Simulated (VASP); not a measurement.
# Ag3SI: electric field gradients

How much do local probes of Ag3SI depend on the functional? The cell has space group Pm-3m. The start is a cell from a database of measured crystal structures.

Main program and level: VASP 6.6.1; LDA; plane waves and PAW (I, Ag, S), in the first sound run; inputs show where later runs differ.

### Step 1. The starting structure

The structure is cubic, space group Pm-3m (No. 221). The conventional cell has a = 4.890 Å, b = 4.890 Å, c = 4.890 Å, α = 90.00°, β = 90.00°, γ = 90.00°. I has 12 Ag at 3.46 Å nearest. Ag has 2 S at 2.44 Å and 8 Ag at 3.46 Å and 4 I at 3.46 Å nearest. Nearest to S lie 6 Ag at 2.44 Å. Farther neighbours and most contacts between anions are not listed.

Coordinates:

```
I Ag S
1.0
     4.89000    0.00000    0.00000
     0.00000    4.89000    0.00000
     0.00000    0.00000    4.89000
I Ag S
1 3 1
Direct
  0.00000 0.00000 0.00000
  0.50000 0.50000 0.00000
  0.00000 0.50000 0.50000
  0.50000 0.00000 0.50000
  0.50000 0.50000 0.50000
```

### Step 2. Relaxation

The atoms are relaxed first inside the given cell, which is kept (ISIF = 2), since values at the nuclei depend on the positions.

INCAR reads:

```
SYSTEM = Ag3SI
PREC = Accurate
ENCUT = 400
EDIFF = 1E-06
NELM = 100
ISMEAR = 0
SIGMA = 0.05
LREAL = .FALSE.
ALGO = Normal
GGA = CA
NBANDS = 29
LWAVE = .FALSE.
LCHARG = .FALSE.
KPAR = 2
IBRION = 2
NSW = 60
ISIF = 2
EDIFFG = -0.01
```

POSCAR reads:

```
Ag3SI
1.0
    4.8900000000      0.0000000000      0.0000000000
    0.0000000000      4.8900000000      0.0000000000
    0.0000000000      0.0000000000      4.8900000000
I Ag S
1 3 1
Direct
    0.0000000000      0.0000000000      0.0000000000
    0.5000000000      0.5000000000      0.0000000000
    0.0000000000      0.5000000000      0.5000000000
    0.5000000000      0.0000000000      0.5000000000
    0.5000000000      0.5000000000      0.5000000000
```

KPOINTS reads:

```
Automatic mesh
0
Gamma
4 4 4
0 0 0
```

PAW data sets: I, Ag and S (PBE family, release 64).

Launch:

```
$ mpirun -np 2 vasp_std
```

Log:

```text
[banner, memory and clock lines left out]
running    2 mpi-ranks, on    1 nodes
 distrk:  each k-point on    1 cores,    2 groups
 distr:  one band on    1 cores,    1 groups

 POSCAR found type information on POSCAR I AgS
 POSCAR found :  3 types and       5 ions
|                                                                             |
|               ----> ADVICE to this user running VASP <----                  |
|                                                                             |
|     You enforced a specific xc type in the INCAR file but a different       |
|     [... a line on the potential file left out ...]
|     I HOPE YOU KNOW WHAT YOU ARE DOING!                                     |
|                                                                             |

 LDA part: xc-table for (Slater(with rela. corr.)+CA(PZ))
 , standard interpolation
 POSCAR, INCAR and KPOINTS ok, starting setup
 FFT: planning ... GRIDC
 FFT: planning ... GRID_SOFT
 FFT: planning ... GRID
 WAVECAR not read
 entering main loop
       N       E                     dE             d eps       ncg     rms          rms(c)
DAV:   1     0.232044570322E+03    0.23204E+03   -0.18551E+04   580   0.116E+03
DAV:   2    -0.798906546829E+01   -0.24003E+03   -0.22926E+03   667   0.266E+02
DAV:   3    -0.187395217606E+02   -0.10750E+02   -0.10632E+02   683   0.547E+01
DAV:   4    -0.188862105981E+02   -0.14669E+00   -0.14656E+00   625   0.702E+00
DAV:   5    -0.188885820649E+02   -0.23715E-02   -0.23713E-02   663   0.923E-01    0.120E+01
DAV:   6    -0.178404702995E+02    0.10481E+01   -0.45016E+00   613   0.191E+01    0.872E+00
DAV:   7    -0.178566852069E+02   -0.16215E-01   -0.54354E-01   610   0.381E+00    0.447E+00
DAV:   8    -0.178432329588E+02    0.13452E-01   -0.21743E-02   625   0.988E-01    0.976E-01
DAV:   9    -0.178418466400E+02    0.13863E-02   -0.31207E-03   618   0.475E-01    0.129E-01
DAV:  10    -0.178418676570E+02   -0.21017E-04   -0.69175E-04   635   0.113E-01    0.702E-02
DAV:  11    -0.178418619053E+02    0.57518E-05   -0.78563E-05   667   0.671E-02    0.264E-02
DAV:  12    -0.178418612482E+02    0.65711E-06   -0.10523E-05   661   0.293E-02    0.404E-03
DAV:  13    -0.178418612487E+02   -0.54297E-09   -0.58695E-07   333   0.551E-03
   1 F= -.17841861E+02 E0= -.17841861E+02  d E =-.178419E+02
 curvature:   0.00 expect dE= 0.000E+00 dE for cont linesearch  0.000E+00
 trial: gam= 0.00000 g(F)=  0.000E+00 g(S)=  0.000E+00 ort = 0.000E+00 (trialstep = 0.100E+01)
 search vector abs. value=  0.100E-09
 reached required accuracy - stopping structural energy minimisation
```

The job ended after 3.6 s (2 MPI ranks of Intel Xeon 6975P-C (Granite Rapids), shared host; peak memory 0.31 GiB; 6.1 s of CPU time).

The logs omit lines about the potential files and the build; timing stands in the text.

Parts of OUTCAR (step 2):

```text
ion  position               nearest neighbor table
   1  0.000  0.000  0.000-   2 3.46   3 3.46   4 3.46   3 3.46   4 3.46   2 3.46   3 3.46   3 3.46
                             2 3.46   4 3.46   4 3.46   2 3.46
   2  0.500  0.500  0.000-   5 2.44   5 2.44   4 3.46   1 3.46   3 3.46   4 3.46   3 3.46   1 3.46
                             4 3.46   4 3.46   1 3.46   3 3.46   3 3.46   1 3.46
   3  0.000  0.500  0.500-   5 2.44   5 2.44   4 3.46   1 3.46   1 3.46   2 3.46   1 3.46   4 3.46
                             1 3.46   2 3.46   4 3.46   2 3.46   2 3.46   4 3.46
   4  0.500  0.000  0.500-   5 2.44   5 2.44   3 3.46   1 3.46   1 3.46   2 3.46   2 3.46   3 3.46
                             2 3.46   2 3.46   1 3.46   3 3.46   1 3.46   3 3.46
   5  0.500  0.500  0.500-   2 2.44   3 2.44   4 2.44   2 2.44   4 2.44   3 2.44

  LATTYP: Found a simple cubic cell.
 ALAT       =     4.8900000000

 Subroutine GETGRP returns: Found 48 space group operations
 (whereof 48 operations were pure point group operations)

The static configuration has the point symmetry O_h .

 Found     10 irreducible k-points:

   k-points           NKPTS =     10   k-points in BZ     NKDIM =     10   number of bands    NBANDS=     29

   dimension x,y,z NGX =    32 NGY =   32 NGZ =   32
   dimension x,y,z NGXF=    64 NGYF=   64 NGZF=   64

   ENCUT  =  400.0 eV  29.40 Ry    5.42 a.u.   7.97  7.97  7.97*2*pi/ulx,y,z

   NELECT =      46.0000    total number of electrons

 k-points in reciprocal lattice and weights: Automatic mesh
   0.00000000  0.00000000  0.00000000       0.016
   0.25000000  0.00000000  0.00000000       0.094
   0.50000000  0.00000000  0.00000000       0.047
   0.25000000  0.25000000  0.00000000       0.188
   0.50000000  0.25000000  0.00000000       0.188
   0.50000000  0.50000000  0.00000000       0.047
   0.25000000  0.25000000  0.25000000       0.125
   0.50000000  0.25000000  0.25000000       0.188
   0.50000000  0.50000000  0.25000000       0.094
   0.50000000  0.50000000  0.50000000       0.016

 average (electrostatic) potential at core
       1 -90.0994       2 -72.9300       3 -72.9300       4 -72.9300       5 -86.7267

 E-fermi :   5.2960

 k-point     1 :       0.0000    0.0000    0.0000
  band No.  band energies     occupation
    ...
     19       2.1096      2.00000
     20       2.1739      2.00000
     21       3.3877      2.00000
     22       3.3877      2.00000
     23       3.3877      2.00000
     24       5.6688      0.00000
     25       6.9391      0.00000
     26       6.9391      0.00000
     27      12.5055      0.00000
     28      12.5055      0.00000
    ...

 k-point     2 :       0.2500    0.0000    0.0000
  band No.  band energies     occupation
    ...
     19       2.5059      2.00000
     20       2.5059      2.00000
     21       3.3240      2.00000
     22       3.6405      2.00000
     23       3.6405      2.00000
     24       7.0055      0.00000
     25       7.1421      0.00000
     26       8.0330      0.00000
     27      10.5275      0.00000
     28      11.1040      0.00000
    ...

 k-point     3 :       0.5000    0.0000    0.0000
  band No.  band energies     occupation
    ...
     19       2.9126      2.00000
     20       2.9126      2.00000
     21       3.2979      2.00000
     22       3.8366      2.00000
     23       3.8366      2.00000
     24       7.4856      0.00000
     25       8.2513      0.00000
     26       9.3331      0.00000
     27       9.4213      0.00000
     28      10.4151      0.00000
    ...

  Total       -2.2871761     -2.2871761     -2.2871761     -0.0000000      0.0000000      0.0000000
  in kB      -31.3388897    -31.3388897    -31.3388897     -0.0000000      0.0000000      0.0000000
  external PRESSURE =     -31.3388897 kB  Pullay stress =       0.0000000 kB

  energy-cutoff  :      400.00
  volume of cell :      116.93
      direct lattice vectors                 reciprocal lattice vectors
     4.890000000  0.000000000  0.000000000     0.204498978  0.000000000  0.000000000
     0.000000000  4.890000000  0.000000000     0.000000000  0.204498978  0.000000000
     0.000000000  0.000000000  4.890000000     0.000000000  0.000000000  0.204498978

 POSITION                                       TOTAL-FORCE (eV/Angst)
 -----------------------------------------------------------------------------------
      0.00000      0.00000      0.00000         0.000000      0.000000      0.000000
      2.44500      2.44500      0.00000         0.000000      0.000000      0.000000
      0.00000      2.44500      2.44500         0.000000      0.000000      0.000000
      2.44500      0.00000      2.44500         0.000000      0.000000      0.000000
      2.44500      2.44500      2.44500         0.000000      0.000000      0.000000
 -----------------------------------------------------------------------------------
    total drift:                                0.000000     -0.000000     -0.000000

  FREE ENERGIE OF THE ION-ELECTRON SYSTEM (eV)
  ---------------------------------------------------
  free  energy   TOTEN  =       -17.8418612487 eV

  energy  without entropy=      -17.8418612487  energy(sigma->0) =      -17.84186125

 reached required accuracy - stopping structural energy minimisation

[... 3 further parts left out ...]
```

CONTCAR:

```
Ag3SI
   1.00000000000000
     4.8899999999999997    0.0000000000000000    0.0000000000000000
     0.0000000000000000    4.8899999999999997    0.0000000000000000
     0.0000000000000000    0.0000000000000000    4.8899999999999997
  I               Ag              S
     1     3     1
Direct
     0.0000000000000000    0.0000000000000000    0.0000000000000000
     0.5000000000000000    0.5000000000000000    0.0000000000000000
     0.0000000000000000    0.5000000000000000    0.5000000000000000
     0.5000000000000000    0.0000000000000000    0.5000000000000000
     0.5000000000000000    0.5000000000000000    0.5000000000000000
```

The PAW data sets were made with PBE, though LDA sets exist; this is a small mismatch. The run keeps the 48 symmetry operations of its start, so it cannot find a distortion of lower symmetry.

The forces vanish from the start, and no atom moves.

Numbers from this step:

- free energy (TOTEN): -17.84 eV
- Fermi energy: 5.296 eV
- pressure: -3.134 GPa

The forces stay under 1e-4 eV/Å.

(Part 1 of 3 ends here.)

[Lines on the potential files, build, host, timing and source positions are cut from VASP's logs without a mark.]

[Logs are printed without paths, hosts, clocks, repeated set-up lines and the standing remarks that a program may print on its own settings, such as how far it seeks lower states.]

[Hosts, paths, dates, database ids (printed as entryN), source tags and the programs' standing remarks are cut or masked in the printed files.]
